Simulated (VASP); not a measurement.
# Li3Au (R-3m) in VASP: a series of runs, part 2 of 2

VASP 6.6.1. Earlier steps stand in the parts before.

## Step 4: Single point, PBEsol (biaxial strain in the a-b plane: +1.0 %, then relaxed in part)

The input, INCAR:

```
SYSTEM = Li3Au
PREC     = Accurate       ! precision mode
ENCUT    = 520            ! plane-wave cutoff, eV
EDIFF    = 1E-6           ! SCF threshold, eV
ISMEAR   = 0              ! smearing method
SIGMA    = 0.1            ! smearing width, eV
LREAL    = .FALSE.        ! projectors in reciprocal space
LASPH    = .TRUE.         ! aspherical terms in the spheres
NELM     = 100            ! most SCF steps
ALGO     = Fast           ! electronic algorithm
ISIF     = 2              ! what is computed and relaxed
LWAVE    = .FALSE.        ! write WAVECAR
LCHARG   = .TRUE.         ! write CHGCAR
GGA      = PS             ! functional
LELF     = .TRUE.         ! ELF
LVHAR    = .TRUE.       
NBANDS   = 18             ! bands
```

The input, KPOINTS:

```
regular mesh
0
G
  14 14 14
  0 0 0
```

The input, POSCAR:

```
Li3Au
1.0
    0.0000000000      3.1402785765      3.1402785765
    3.1402785765      0.0000000000      3.1402785765
    3.1092221582      3.1092221582      0.0310564183
Li Au
3 1
Direct
    0.2497895594      0.2497895594      0.2506313217
    0.7502104406      0.7502104406      0.7493686783
    0.5000000000      0.5000000000      0.5000000000
    0.0000000000      0.0000000000      0.0000000000
```

Potentials or basis: VASP PAW PBE potentials, release 64 (Li_sv, Au).

Launch:

```
$ cat potpaw_PBE.64/Li_sv/POTCAR potpaw_PBE.64/Au/POTCAR > POTCAR
$ mpirun -np 1 vasp_std > vasp.out
```

OUTCAR:

```text
SYSTEM = Li3Au
   PREC = Accurate
   ENCUT = 520
   EDIFF = 1E-6
   ISMEAR = 0
   LREAL = .FALSE.
   LASPH = .TRUE.
   NELM = 100
   ISIF = 2
   GGA = PS

 ion  position               nearest neighbor table
   1  0.250  0.250  0.251-   4 2.68   4 2.72   4 2.72   4 2.72
   2  0.750  0.750  0.749-   4 2.68   4 2.72   4 2.72   4 2.72
   3  0.500  0.500  0.500-
   4  0.000  0.000  0.000-   2 2.68   1 2.68   2 2.72   1 2.72   2 2.72   2 2.72   1 2.72   1 2.72

  LATTYP: Found a trigonal (rhomboedric) cell.
 ALAT       =     4.3972138178
 COS(alpha) =     0.4899870722

  Lattice vectors:

 A1 = (   3.1092221582,  -0.0310564183,  -3.1092221582)
 A2 = (  -0.0310564183,   3.1092221582,  -3.1092221582)
 A3 = (   3.1092221582,   3.1092221582,   0.0310564183)

Analysis of symmetry for initial positions (statically):
=====================================================================
 Subroutine PRICEL returns:
 Original cell was already a primitive cell.

 Routine SETGRP: Setting up the symmetry group for a
 trigonal (rhombohedral) supercell.

 Subroutine GETGRP returns: Found 12 space group operations
 (whereof 12 operations were pure point group operations)
 out of a pool of 12 trial point group operations.

The static configuration has the point symmetry D_3d.

Analysis of symmetry for dynamics (positions and initial velocities):
=====================================================================
 Subroutine PRICEL returns:
 Original cell was already a primitive cell.

 Routine SETGRP: Setting up the symmetry group for a
 trigonal (rhombohedral) supercell.

 Subroutine GETGRP returns: Found 12 space group operations
 (whereof 12 operations were pure point group operations)
 out of a pool of 12 trial point group operations.

The dynamic configuration has the point symmetry D_3d.

 Subroutine INISYM returns: Found 12 space group operations
 (whereof 12 operations are pure point group operations),
 and found     1 'primitive' translations

----------------------------------------------------------------------------------------

                                     Primitive cell

  volume of cell :      61.0160

  direct lattice vectors                    reciprocal lattice vectors
     0.000000000  3.140278577  3.140278577    -0.160020725  0.158422361  0.160020725
     3.140278577  0.000000000  3.140278577     0.158422361 -0.160020725  0.160020725
     3.109222158  3.109222158  0.031056418     0.161619090  0.161619090 -0.161619090

  length of vectors
     4.441024553  4.441024553  4.397213818     0.276244293  0.276244293  0.279932475

  position of ions in fractional coordinates (direct lattice)
     0.249789559  0.249789559  0.250631322
     0.750210441  0.750210441  0.749368678
     0.500000000  0.500000000  0.500000000
     0.000000000  0.000000000  0.000000000

  ion indices of the primitive-cell ions
   primitive index   ion index
                 1           1
                 2           2
                 3           3
                 4           4

----------------------------------------------------------------------------------------

 KPOINTS: regular mesh

Automatic generation of k-mesh.
 Grid dimensions read from file:
 generate k-points for:   14   14   14

 Generating k-lattice:

  Cartesian coordinates                     Fractional coordinates (reciprocal lattice)
    -0.011430052  0.011315883  0.011430052     0.071428571  0.000000000  0.000000000
     0.011315883 -0.011430052  0.011430052     0.000000000  0.071428571  0.000000000
     0.011544221  0.011544221 -0.011544221     0.000000000  0.000000000  0.071428571

  Length of vectors
     0.019731735  0.019731735  0.019995177

  Shift w.r.t. Gamma in fractional coordinates (k-lattice)
     0.000000000  0.000000000  0.000000000

 Subroutine IBZKPT returns following result:
 ===========================================

 Found    288 irreducible k-points:

 Following reciprocal coordinates:
            Coordinates               Weight
  0.000000  0.000000  0.000000      1.000000
  0.071429  0.000000 -0.000000      6.000000
  0.142857  0.000000  0.000000      6.000000
  0.214286  0.000000 -0.000000      6.000000
  0.285714  0.000000 -0.000000      6.000000
  0.357143  0.000000  0.000000      6.000000
[... 16 lines left out ...]
  0.214286  0.142857 -0.000000     12.000000
  0.285714  0.142857  0.000000     12.000000
 [... further k-points ...]
   k-points           NKPTS =    288   k-points in BZ     NKDIM =    288   number of bands    NBANDS=     18
   number of dos      NEDOS =    301   number of ions     NIONS =      4
   total plane-waves  NPLWV =  46656
   dimension x,y,z NGX =    36 NGY =   36 NGZ =   36
   dimension x,y,z NGXF=    72 NGYF=   72 NGZF=   72
   ions per type =               3   1
   NGX,Y,Z   is equivalent  to a cutoff of  13.48, 13.48, 13.61 a.u.
   NGXF,Y,Z  is equivalent  to a cutoff of  26.95, 26.95, 27.22 a.u.
 SYSTEM =  Li3Au
   PREC   = accura    normal or accurate (medium, high low for compatibility)
   ISTART =      0    job   : 0-new  1-cont  2-samecut
   ICHARG =      2    charge: 1-file 2-atom 10-const
   ISPIN  =      1    spin polarized calculation?
   LNONCOLLINEAR =      F non collinear calculations
   LSORBIT =      F    spin-orbit coupling
   LASPH  =      T    aspherical Exc in radial PAW
   ENCUT  =  520.0 eV  38.22 Ry    6.18 a.u.   8.26  8.26  8.18*2*pi/ulx,y,z
   NELM   =    100;   NELMIN=  2; NELMDL= -5     # of ELM steps
   EDIFF  = 0.1E-05   stopping-criterion for ELM
   LREAL  =      F    real-space projection
   EDIFFG = 0.1E-04   stopping-criterion for IOM
   NSW    =      0    number of steps for IOM
   IBRION =     -1    ionic relax: 0-MD 1-quasi-New 2-CG
   NFREE  =      0    steps in history (QN), initial steepest desc. (CG)
   ISIF   =      2    stress and relaxation
   ISYM   =      2    0-nonsym 1-usesym 2-fastsym
   POTIM  = 0.5000    time-step for ionic-motion
   TEBEG  =    0.0;   TEEND  =   0.0 temperature during run
   PSTRESS=    0.0 pullay stress
   NELECT =      20.0000    total number of electrons
   NUPDOWN=      -1.0000    fix difference up-down
   EMIN   =  10.00;   EMAX   =-10.00  energy-range for DOS
   EFERMI =   0.00;   METHOD = LEGACY
   ISMEAR =     0;   SIGMA  =   0.10  broadening in eV -4-tet -1-fermi 0-gaus
   EFERMI_NEDOS =   21; number of points for ismear=-14 and -15
   IALGO  =     68    algorithm
   IMIX   =      4    mixing-type and parameters
     AMIX     =   0.40;   BMIX     =  1.00
     AMIX_MAG =   1.60;   BMIX_MAG =  1.00
  volume/ion in A,a.u.               =      15.25       102.94
  Fermi-wavevector in a.u.,A,eV,Ry     =   1.128765  2.133057 17.335330  1.274111
  Thomas-Fermi vector in A             =   2.265456
   LORBIT       =      0    0 simple, 1 ext, 2 COOP (PROOUT), +10 PAW based schemes
   GGA     = PS    functional components
   LHFCALC =     F    Hartree Fock is set to
   AEXX    =    0.0000 exact exchange contribution
   IVDW    =     0    specifies the selected vdW correction
   LEPSILON=     F    determine dielectric tensor
   LRPA    =     F    only Hartree local field effects (RPA)
 non-spin polarized calculation
 RMM-DIIS sequential band-by-band and
 Gauss-broadening in eV      SIGMA  =   0.10
  energy-cutoff  :      520.00
  volume of cell :       61.02
 maximum number of plane-waves:      1664
 NGX is ok and might be reduce to    36
   NGX = 17   NGY = 17   NGZ = 17

 number of electron      20.0000017 magnetization

 Free energy of the ion-electron system (eV)
  ---------------------------------------------------
  ext. energy  EPLUGINS =         0.00000000
  ---------------------------------------------------
  free energy    TOTEN  =       -11.29891077 eV

  energy without entropy =      -11.29150071  energy(sigma->0) =      -11.29520574

 E-fermi :   3.6833     XC(G=0):  -9.2832

 val. band max:        3.6768328992   @ k =  -0.4286   0.5000   0.2143
 cond. band min:       3.6915702827   @ k =  -0.2143   0.0000   0.2143
 fundamental gap:      0.0147373834
 Fermi energy:         3.6832732078

 k-point     1 :       0.0000    0.0000    0.0000
  band No.  band energies     occupation
      1     -42.0305      2.00000
      2     -41.4464      2.00000
      3     -41.4315      2.00000
      4      -2.3576      2.00000
      5      -0.8458      2.00000
      6      -0.8451      2.00000
[... 10 lines left out ...]
     17      10.5318      0.00000
     18      10.5319      0.00000
[... 466 lines left out ...]
      2     -41.4443      2.00000
      3     -41.4340      2.00000
      4      -1.7357      2.00000
      5      -0.8074      2.00000
      6      -0.7304      2.00000
[... 10 lines left out ...]
     17      12.0663      0.00000
     18      13.1069      0.00000

 [... further k-points ...]
[... 5 lines left out ...]
  --------------------------------------------------------------------------------------
  -------------------------------------------------------------------------------------
  Total       -0.2477638     -0.2477638     -0.2477638      0.1001081     -0.1001081     -0.1001081
  in kB       -6.5058600     -6.5058600     -6.5058600      2.6286710     -2.6286710     -2.6286710
  external PRESSURE =      -6.5058600 kB  Pullay stress =       0.0000000 kB

 VOLUME and BASIS-vectors are now :
 -----------------------------------------------------------------------------
  energy-cutoff  :      520.00
  volume of cell :       61.02
      direct lattice vectors                 reciprocal lattice vectors
     0.000000000  3.140278577  3.140278577    -0.160020725  0.158422361  0.160020725
     3.140278577  0.000000000  3.140278577     0.158422361 -0.160020725  0.160020725
     3.109222158  3.109222158  0.031056418     0.161619090  0.161619090 -0.161619090

 POSITION                                       TOTAL-FORCE (eV/Angst)
 -----------------------------------------------------------------------------------
      1.56368      1.56368      1.57660        -0.002860     -0.002860      0.002860
      4.68582      4.68582      4.73501         0.002860      0.002860     -0.002860
      3.12475      3.12475      3.15581         0.000000     -0.000000      0.000000
      0.00000      0.00000      0.00000         0.000000      0.000000      0.000000
 -----------------------------------------------------------------------------------
    total drift:                                0.000000      0.000000      0.000000

  FREE ENERGIE OF THE ION-ELECTRON SYSTEM (eV)
  ---------------------------------------------------
  free  energy   TOTEN  =       -11.2989107678 eV

  energy  without entropy=      -11.2915007123  energy(sigma->0) =      -11.29520574
```

It took 10 min on 1 thread of Intel Xeon Platinum 8259CL at 2.50GHz (Skylake/Cascade Lake), shared host; peak memory 0.42 GiB.

Results:

| Property | Result |
| --- | --- |
| Free energy | -11.2989 eV |
| Largest force | 0.005 eV/Å |
| Band gap on the k mesh | zero (bands 10 and 11 overlap by 4.74 eV) |

Forces in eV/Å, atoms in the order of the input:
```
Li  -0.003 -0.003  0.003
Li   0.003  0.003 -0.003
Li   0.000  0.000  0.000
Au   0.000  0.000  0.000
```

Levels at points of the mesh, in eV from the Fermi level:
```tsv
k point	band 6	band 7	band 8	band 9	band 10	band 11	band 12	band 13	band 14	band 15
(0.00, 0.00, 0.00)	-4.53	-4.53	-4.14	-4.14	3.98	3.98	4.16	5.87	5.87	6.02
(0.50, 0.00, 0.00)	-4.48	-4.04	-4.04	-3.62	-2.12	3.04	3.08	4.58	4.59	6.90
(0.50, 0.50, 0.00)	-4.04	-4.03	-3.99	-3.15	-1.37	-0.02	0.10	3.96	6.44	10.95
(0.00, 0.00, 0.50)	-4.49	-4.03	-4.03	-3.62	-2.07	2.95	2.95	4.50	4.50	6.75
```

Caveat: the cell differs from its parent crystal (biaxial strain in the a-b plane: +1.0 %, then relaxed in part); the cutoff is under 1.25 times the usual one of these potentials, so pressure, stress and relaxed cells hold a basis-set (Pulay) error; the PAW data sets were made with another functional, which shifts forces and pressure a little; spin-orbit coupling is left out, which moves the levels of the heavy elements.

## Step 5: The runs side by side

| cell | further INCAR settings | gap on the mesh (eV) |
| --- | --- | --- |
| a = 4.353, b = 4.353, c = 4.400 Å, angles 60.4, 60.4, 60.0°, 4 atoms | ALGO = Fast; EDIFF = 1e-06; NBANDS = 18 | none |
| a = 4.441, b = 4.441, c = 4.394 Å, angles 59.6, 59.6, 60.0°, 4 atoms | ALGO = Fast; EDIFF = 1e-07; NBANDS = 18 | none |
| a = 4.441, b = 4.441, c = 4.397 Å, angles 59.7, 59.7, 60.0°, 4 atoms | ALGO = Fast; EDIFF = 1e-06; NBANDS = 18 | none |

Alike in all rows: task single point; level PBEsol; potentials or basis VASP PAW PBE potentials, release 64 (Li_sv, Au); no spin polarisation; k mesh 14 × 14 × 14; cutoff (eV) 520; smearing gaussian 0.1 eV.

Caveats: the cutoff is under 1.25 times the usual one of these potentials, so pressure, stress and relaxed cells hold a basis-set (Pulay) error; the PAW data sets were made with another functional, which shifts forces and pressure a little; spin-orbit coupling is left out, which moves the levels of the heavy elements.

Total energies depend on the potentials used, so only differences within one code and one set of settings carry meaning.
